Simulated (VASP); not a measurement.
# KLuS2 (P1) in VASP: a series of runs

The runs below take KLuS2 through single point, with r2SCAN.

All numbers are computed with VASP 6.6.1; they aren't measurements. Logs are shortened: lines on timing, memory, paths and dates and some standing lists are left out, and cuts for length are marked.

### Step 1. The cell of the first run

The typed cell holds 4 atoms: a = 7.648 Å, b = 7.648 Å, c = 7.648 Å, α = 29.94°, β = 29.94°, γ = 29.94°.

### Step 2. Single point, r2SCAN

POSCAR reads:

```
KLuS2
1.0
    1.9757148944      1.1406795261      7.2995236262
   -1.9757148944      1.1406795261      7.2995236262
    0.0000000000     -2.2813590523      7.2995236262
K Lu S
1 1 2
Direct
   -0.0008712964      0.0048845948      0.0002484866
    0.5025845114      0.4994028782      0.4975225182
    0.2332249323      0.2276866838      0.2348737886
    0.7606687032      0.7647715218      0.7756163727
```

INCAR.step1 reads:

```
SYSTEM = KLuS2
ALGO = Normal
EDIFF = 1E-4
ENCUT = 520
GGA = PE
ISMEAR = -1
LASPH = .True.
LCHARG = .False.
LREAL = .False.
LWAVE = .True.
NBANDS = 31
NELM = 80
PREC = Accurate
SIGMA = 0.02
```

INCAR.step2 reads:

```
SYSTEM = KLuS2
ALGO = Normal
EDIFF = 1E-6
ENCUT = 520
ISIF = 2
ISMEAR = -1
ISTART = 1
LASPH = .True.
LCHARG = .False.
LMIXTAU = .True.
LREAL = .False.
LWAVE = .False.
METAGGA = R2SCAN
NBANDS = 31
NELM = 80
PREC = Accurate
SIGMA = 0.02
```

KPOINTS reads:

```
k-points
0
Gamma
  4 4 4
  0 0 0
```

Potentials or basis: VASP PAW PBE potentials, release 64 (K_sv, Lu, S).

Launch:

```console
$ cat potpaw_PBE.64/K_sv/POTCAR potpaw_PBE.64/Lu/POTCAR potpaw_PBE.64/S/POTCAR > POTCAR
$ cp INCAR.step1 INCAR
$ mpirun -np 1 vasp_std > vasp.out
$ cp INCAR.step2 INCAR
$ mpirun -np 1 vasp_std > vasp.out
```

OUTCAR:

```text
SYSTEM = KLuS2
   EDIFF = 1E-6
   ENCUT = 520
   ISIF = 2
   ISMEAR = -1
   ISTART = 1
   LASPH = .True.
   LREAL = .False.
   METAGGA = R2SCAN
   NELM = 80
   PREC = Accurate

 ion  position               nearest neighbor table
   1  0.999  0.005  0.000-   4 3.13   4 3.14   4 3.17   3 3.20   3 3.20   3 3.22
   2  0.503  0.499  0.498-   4 2.67   3 2.68   3 2.69   4 2.71   3 2.71   4 2.73
   3  0.233  0.228  0.235-   2 2.68   2 2.69   2 2.71   1 3.20   1 3.20   1 3.22
   4  0.761  0.765  0.776-   2 2.67   2 2.71   2 2.73   1 3.13   1 3.14   1 3.17

  LATTYP: Found a trigonal (rhomboedric) cell.
 ALAT       =     7.6477215100
 COS(alpha) =     0.8665205484

  Lattice vectors:

 A1 = (   1.9757148944,   1.1406795261,   7.2995236262)
 A2 = (  -1.9757148944,   1.1406795261,   7.2995236262)
 A3 = (   0.0000000000,  -2.2813590523,   7.2995236262)

Analysis of symmetry for initial positions (statically):
=====================================================================
 Subroutine PRICEL returns:
 Original cell was already a primitive cell.

 Routine SETGRP: Setting up the symmetry group for a
 trigonal (rhombohedral) supercell.

 Subroutine GETGRP returns: Found  1 space group operations
 (whereof  1 operations were pure point group operations)
 out of a pool of 12 trial point group operations.

The static configuration has the point symmetry C_1 .

Analysis of symmetry for dynamics (positions and initial velocities):
=====================================================================
 Subroutine PRICEL returns:
 Original cell was already a primitive cell.

 Routine SETGRP: Setting up the symmetry group for a
 trigonal (rhombohedral) supercell.

 Subroutine GETGRP returns: Found  1 space group operations
 (whereof  1 operations were pure point group operations)
 out of a pool of 12 trial point group operations.

The dynamic configuration has the point symmetry C_1 .

 Subroutine INISYM returns: Found  1 space group operations
 (whereof  1 operations are pure point group operations),
 and found     1 'primitive' translations

----------------------------------------------------------------------------------------

                                     Primitive cell

  volume of cell :      98.7038

  direct lattice vectors                    reciprocal lattice vectors
     1.975714894  1.140679526  7.299523626     0.253072952  0.146111737  0.045665080
    -1.975714894  1.140679526  7.299523626    -0.253072952  0.146111737  0.045665080
     0.000000000 -2.281359052  7.299523626     0.000000000 -0.292223474  0.045665080

  length of vectors
     7.647721510  7.647721510  7.647721510     0.295769941  0.295769941  0.295769941

  position of ions in fractional coordinates (direct lattice)
     0.999128704  0.004884595  0.000248487
     0.502584511  0.499402878  0.497522518
     0.233224932  0.227686684  0.234873789
     0.760668703  0.764771522  0.775616373

  ion indices of the primitive-cell ions
   primitive index   ion index
                 1           1
                 2           2
                 3           3
                 4           4

----------------------------------------------------------------------------------------

 KPOINTS: k-points

Automatic generation of k-mesh.
 Grid dimensions read from file:
 generate k-points for:    4    4    4

 Generating k-lattice:

  Cartesian coordinates                     Fractional coordinates (reciprocal lattice)
     0.063268238  0.036527934  0.011416270     0.250000000  0.000000000  0.000000000
    -0.063268238  0.036527934  0.011416270     0.000000000  0.250000000  0.000000000
     0.000000000 -0.073055868  0.011416270     0.000000000  0.000000000  0.250000000

  Length of vectors
     0.073942485  0.073942485  0.073942485

  Shift w.r.t. Gamma in fractional coordinates (k-lattice)
     0.000000000  0.000000000  0.000000000

 Subroutine IBZKPT returns following result:
 ===========================================

 Found     36 irreducible k-points:

 Following reciprocal coordinates:
            Coordinates               Weight
  0.000000  0.000000  0.000000      1.000000
  0.250000  0.000000  0.000000      2.000000
  0.000000  0.250000  0.000000      2.000000
 -0.000000 -0.000000  0.250000      2.000000
  0.500000  0.000000  0.000000      1.000000
  0.000000  0.500000  0.000000      1.000000
[... 16 lines left out ...]
  0.250000  0.250000  0.250000      2.000000
  0.500000  0.250000  0.250000      2.000000
 [... further k-points ...]
   k-points           NKPTS =     36   k-points in BZ     NKDIM =     36   number of bands    NBANDS=     31
   number of dos      NEDOS =    301   number of ions     NIONS =      4
   total plane-waves  NPLWV = 216000
   dimension x,y,z NGX =    60 NGY =   60 NGZ =   60
   dimension x,y,z NGXF=   120 NGYF=  120 NGZF=  120
   ions per type =               1   1   2
   NGX,Y,Z   is equivalent  to a cutoff of  13.04, 13.04, 13.04 a.u.
   NGXF,Y,Z  is equivalent  to a cutoff of  26.09, 26.09, 26.09 a.u.
 SYSTEM =  KLuS2
   PREC   = accura    normal or accurate (medium, high low for compatibility)
   ISTART =      1    job   : 0-new  1-cont  2-samecut
   ICHARG =      0    charge: 1-file 2-atom 10-const
   ISPIN  =      1    spin polarized calculation?
   LNONCOLLINEAR =      F non collinear calculations
   LSORBIT =      F    spin-orbit coupling
   LASPH  =      T    aspherical Exc in radial PAW
   ENCUT  =  520.0 eV  38.22 Ry    6.18 a.u.  14.22 14.22 14.22*2*pi/ulx,y,z
   NELM   =     80;   NELMIN=  2; NELMDL=  0     # of ELM steps
   EDIFF  = 0.1E-05   stopping-criterion for ELM
   LREAL  =      F    real-space projection
   EDIFFG = 0.1E-04   stopping-criterion for IOM
   NSW    =      0    number of steps for IOM
   IBRION =     -1    ionic relax: 0-MD 1-quasi-New 2-CG
   NFREE  =      0    steps in history (QN), initial steepest desc. (CG)
   ISIF   =      2    stress and relaxation
   ISYM   =      2    0-nonsym 1-usesym 2-fastsym
   POTIM  = 0.5000    time-step for ionic-motion
   TEBEG  =    0.0;   TEEND  =   0.0 temperature during run
   PSTRESS=    0.0 pullay stress
   NELECT =      46.0000    total number of electrons
   NUPDOWN=      -1.0000    fix difference up-down
   EMIN   =  10.00;   EMAX   =-10.00  energy-range for DOS
   EFERMI =   0.00;   METHOD = LEGACY
   ISMEAR =    -1;   SIGMA  =   0.02  broadening in eV -4-tet -1-fermi 0-gaus
   EFERMI_NEDOS =   21; number of points for ismear=-14 and -15
   IALGO  =     38    algorithm
   IMIX   =      4    mixing-type and parameters
     AMIX     =   0.40;   BMIX     =  1.00
     AMIX_MAG =   1.60;   BMIX_MAG =  1.00
  volume/ion in A,a.u.               =      24.68       166.52
  Fermi-wavevector in a.u.,A,eV,Ry     =   1.269257  2.398548 21.919165  1.611013
  Thomas-Fermi vector in A             =   2.402308
   LORBIT       =      0    0 simple, 1 ext, 2 COOP (PROOUT), +10 PAW based schemes
   METAGGA = R2SCAN    functional components
   LHFCALC =     F    Hartree Fock is set to
   AEXX    =    0.0000 exact exchange contribution
   IVDW    =     0    specifies the selected vdW correction
   LEPSILON=     F    determine dielectric tensor
   LRPA    =     F    only Hartree local field effects (RPA)
 non-spin polarized calculation
  energy-cutoff  :      520.00
  volume of cell :       98.70
 maximum number of plane-waves:      2698
 NGX is ok and might be reduce to    60
   NGX = 29   NGY = 29   NGZ = 29

 number of electron      46.0000003 magnetization

 Free energy of the ion-electron system (eV)
  ---------------------------------------------------
  ext. energy  EPLUGINS =         0.00000000
  ---------------------------------------------------
  free energy    TOTEN  =       -68.61663987 eV

  energy without entropy =      -68.61663987  energy(sigma->0) =      -68.61663987

 E-fermi :   2.0578     XC(G=0):  -9.8422

 val. band max:        1.5028586999   @ k =   0.0000   0.0000   0.0000
 cond. band min:       4.2121034146   @ k =   0.5000   0.5000   0.0000
 fundamental gap:      2.7092447148
 Fermi energy:         2.0577750094

 k-point     1 :       0.0000    0.0000    0.0000
  band No.  band energies     occupation
      1     -55.0429      2.00000
      2     -28.8502      2.00000
      3     -25.1210      2.00000
      4     -25.0008      2.00000
      5     -24.9966      2.00000
      6     -11.7715      2.00000
[... 23 lines left out ...]
     30       7.8249      0.00000
     31       9.0177      0.00000

 k-point     2 :       0.2500    0.0000    0.0000
  band No.  band energies     occupation
      1     -55.0413      2.00000
      2     -28.8369      2.00000
      3     -25.1068      2.00000
      4     -25.0670      2.00000
      5     -25.0109      2.00000
      6     -11.7301      2.00000
[... 23 lines left out ...]
     30       8.2328      0.00000
     31       9.5031      0.00000

 k-point     3 :       0.0000    0.2500    0.0000
  band No.  band energies     occupation
      1     -55.0413      2.00000
      2     -28.8369      2.00000
      3     -25.1067      2.00000
      4     -25.0647      2.00000
      5     -25.0137      2.00000
      6     -11.7303      2.00000
[... 23 lines left out ...]
     30       8.2128      0.00000
     31       9.4930      0.00000

 k-point     4 :      -0.0000   -0.0000    0.2500
  band No.  band energies     occupation
      1     -55.0413      2.00000
      2     -28.8369      2.00000
      3     -25.1067      2.00000
      4     -25.0641      2.00000
      5     -25.0144      2.00000
      6     -11.7296      2.00000
[... 23 lines left out ...]
     30       8.1717      0.00000
     31       9.4914      0.00000

 k-point     5 :       0.5000    0.0000    0.0000
  band No.  band energies     occupation
      1     -55.0397      2.00000
      2     -28.8236      2.00000
      3     -25.1331      2.00000
      4     -25.0911      2.00000
      5     -25.0252      2.00000
      6     -11.9004      2.00000
[... 23 lines left out ...]
     30       9.0645      0.00000
     31       9.5181      0.00000
[... 542 lines left out ...]
     30       8.9537      0.00000
     31       9.6478      0.00000

 k-point    22 :       0.0000    0.5000    0.5000
  band No.  band energies     occupation
      1     -55.0397      2.00000
      2     -28.8236      2.00000
      3     -25.1331      2.00000
      4     -25.0912      2.00000
      5     -25.0252      2.00000
      6     -11.8893      2.00000
[... 23 lines left out ...]
     30       8.9441      0.00000
     31       9.6454      0.00000

 k-point    23 :       0.2500    0.2500    0.2500
  band No.  band energies     occupation
      1     -55.0429      2.00000
      2     -28.8502      2.00000
      3     -25.1209      2.00000
      4     -25.0008      2.00000
      5     -24.9966      2.00000
      6     -11.8355      2.00000
[... 23 lines left out ...]
     30       8.0966      0.00000
     31       8.9817      0.00000

 k-point    24 :       0.5000    0.2500    0.2500
  band No.  band energies     occupation
      1     -55.0413      2.00000
      2     -28.8369      2.00000
      3     -25.1067      2.00000
      4     -25.0670      2.00000
      5     -25.0109      2.00000
      6     -11.7230      2.00000
[... 23 lines left out ...]
     30       8.7230      0.00000
     31       8.9022      0.00000

 [... further k-points ...]
[... 5 lines left out ...]
  --------------------------------------------------------------------------------------
  -------------------------------------------------------------------------------------
  Total        0.3766678      0.4298661      0.3444773     -0.0313363     -0.1120715     -0.1135765
  in kB        6.1141400      6.9776654      5.5916185     -0.5086562     -1.8191651     -1.8435942
  external PRESSURE =       6.2278080 kB  Pullay stress =       0.0000000 kB

 VOLUME and BASIS-vectors are now :
 -----------------------------------------------------------------------------
  energy-cutoff  :      520.00
  volume of cell :       98.70
      direct lattice vectors                 reciprocal lattice vectors
     1.975714894  1.140679526  7.299523626     0.253072952  0.146111737  0.045665080
    -1.975714894  1.140679526  7.299523626    -0.253072952  0.146111737  0.045665080
     0.000000000 -2.281359052  7.299523626     0.000000000 -0.292223474  0.045665080

 POSITION                                       TOTAL-FORCE (eV/Angst)
 -----------------------------------------------------------------------------------
      1.96434      1.14469      7.33063         0.017982     -0.034029     -0.122637
      0.00629      0.00792     10.94571        -0.019376     -0.138339      0.009758
      0.01094     -0.01008      5.07890        -0.052908      0.025622      0.231735
     -0.00811     -0.02942     16.79662         0.054302      0.146746     -0.118856
 -----------------------------------------------------------------------------------
    total drift:                                0.000047      0.000132     -0.009340

  FREE ENERGIE OF THE ION-ELECTRON SYSTEM (eV)
  ---------------------------------------------------
  free  energy   TOTEN  =       -68.6166398723 eV

  energy  without entropy=      -68.6166398723  energy(sigma->0) =      -68.61663987
```

Wall time 20 min (1 thread of Intel Xeon Platinum 8488C (Sapphire Rapids), shared host); peak memory 0.63 GiB.

What came out:

* Free energy: -68.6166 eV
* Pressure: 0.6 GPa
* Largest force: 0.239 eV/Å
* Band gap on the k mesh: 2.71 eV (least direct gap 3.60 eV)

Forces in eV/Å, atoms in the order of the input:
```
K    0.018 -0.034 -0.123
Lu  -0.019 -0.138  0.010
S   -0.053  0.026  0.232
S    0.054  0.147 -0.119
```

Caveat: the k points lie up to 0.46 Å⁻¹ apart; the atoms stand as in a frame of molecular dynamics; the PAW data sets were made with another functional, which shifts forces and pressure a little; spin-orbit coupling is left out, which moves the levels of the heavy elements. r2SCAN opens gaps a little over a GGA but as a rule still falls short of measured ones.

### Step 3. Single point, r2SCAN

POSCAR reads:

```
KLuS2
1.0
    1.9757148944      1.1406795261      7.2995236262
   -1.9757148944      1.1406795261      7.2995236262
    0.0000000000     -2.2813590523      7.2995236262
K Lu S
1 1 2
Direct
   -0.0079211647      0.0163581481      0.0029341696
    0.5047840733      0.4967358473      0.4984380987
    0.2384389698      0.2153167065      0.2424111230
    0.7706652218      0.7590127308      0.7727553102
```

INCAR.step1 reads:

```
SYSTEM = KLuS2
ALGO = Normal ; EDIFF = 1E-4
ENCUT = 520 ; GGA = PE
ISMEAR = -1 ; LASPH = .True.
LCHARG = .False. ; LREAL = .False.
LWAVE = .True. ; NBANDS = 31
NELM = 60 ; PREC = Accurate
SIGMA = 0.02
```

INCAR.step2 reads:

```
SYSTEM = KLuS2
ALGO = Normal ; EDIFF = 1E-6
ENCUT = 520 ; ISIF = 2
ISMEAR = -1 ; ISTART = 1
LASPH = .True. ; LCHARG = .True.
LELF = .True. ; LMIXTAU = .True.
LREAL = .False. ; LVHAR = .True.
LWAVE = .False. ; METAGGA = R2SCAN
NBANDS = 31 ; NELM = 60
PREC = Accurate ; SIGMA = 0.02
```

KPOINTS is that of step 2.

Potentials or basis: VASP PAW PBE potentials, release 64 (K_sv, Lu, S).

Launch:

```console
$ cat potpaw_PBE.64/K_sv/POTCAR potpaw_PBE.64/Lu/POTCAR potpaw_PBE.64/S/POTCAR > POTCAR
$ cp INCAR.step1 INCAR
$ mpirun -np 1 vasp_std > vasp.out
$ cp INCAR.step2 INCAR
$ mpirun -np 1 vasp_std > vasp.out
```

Run time: 16 min. Hardware: 1 thread of Intel Xeon Platinum 8488C (Sapphire Rapids), shared host; peak memory 0.63 GiB.

It converged, with:

* Free energy: -68.5992 eV
* Pressure: 0.8 GPa
* Largest force: 0.341 eV/Å
* Band gap on the k mesh: 2.71 eV (least direct gap 3.59 eV)

Forces on the atoms (eV/Å):
```
K    0.120 -0.040 -0.284
Lu   0.095 -0.160  0.154
S   -0.164  0.142  0.263
S   -0.050  0.058 -0.132
```

Stress tensor (GPa, compression positive):
```
 0.86 -0.14 -0.37
-0.14  0.71  0.22
-0.37  0.22  0.77
```

Levels at points of the mesh, in eV from the valence-band top:
| k point | band 20 | band 21 | band 22 | band 23 | band 24 | band 25 | band 26 | band 27 |
| --- | --- | --- | --- | --- | --- | --- | --- | --- |
| (0.00, 0.00, 0.00) | -1.80 | -0.32 | -0.01 | 0.00 | 4.11 | 4.16 | 4.19 | 4.37 |
| (0.50, 0.00, 0.00) | -1.58 | -1.55 | -1.22 | -0.96 | 3.20 | 5.24 | 5.80 | 6.26 |
| (0.00, 0.50, 0.00) | -1.55 | -1.54 | -1.26 | -0.96 | 3.18 | 5.26 | 5.76 | 6.25 |
| (0.00, 0.00, 0.50) | -1.58 | -1.56 | -1.22 | -0.96 | 3.20 | 5.24 | 5.81 | 6.26 |
| (0.50, 0.50, 0.00) | -1.65 | -1.63 | -0.90 | -0.89 | 2.74 | 5.46 | 5.90 | 6.19 |
| (0.50, 0.00, 0.50) | -1.63 | -1.61 | -0.92 | -0.88 | 2.71 | 5.44 | 5.90 | 6.18 |
| (0.00, 0.50, 0.50) | -1.65 | -1.62 | -0.90 | -0.89 | 2.73 | 5.45 | 5.90 | 6.19 |
| (0.50, 0.50, 0.50) | -1.76 | -1.11 | -0.11 | -0.10 | 4.23 | 4.25 | 4.34 | 5.12 |

Caveat: the k points lie up to 0.46 Å⁻¹ apart; the atoms stand as in a frame of molecular dynamics; the PAW data sets were made with another functional, which shifts forces and pressure a little; spin-orbit coupling is left out, which moves the levels of the heavy elements. r2SCAN opens gaps a little over a GGA but as a rule still falls short of measured ones.
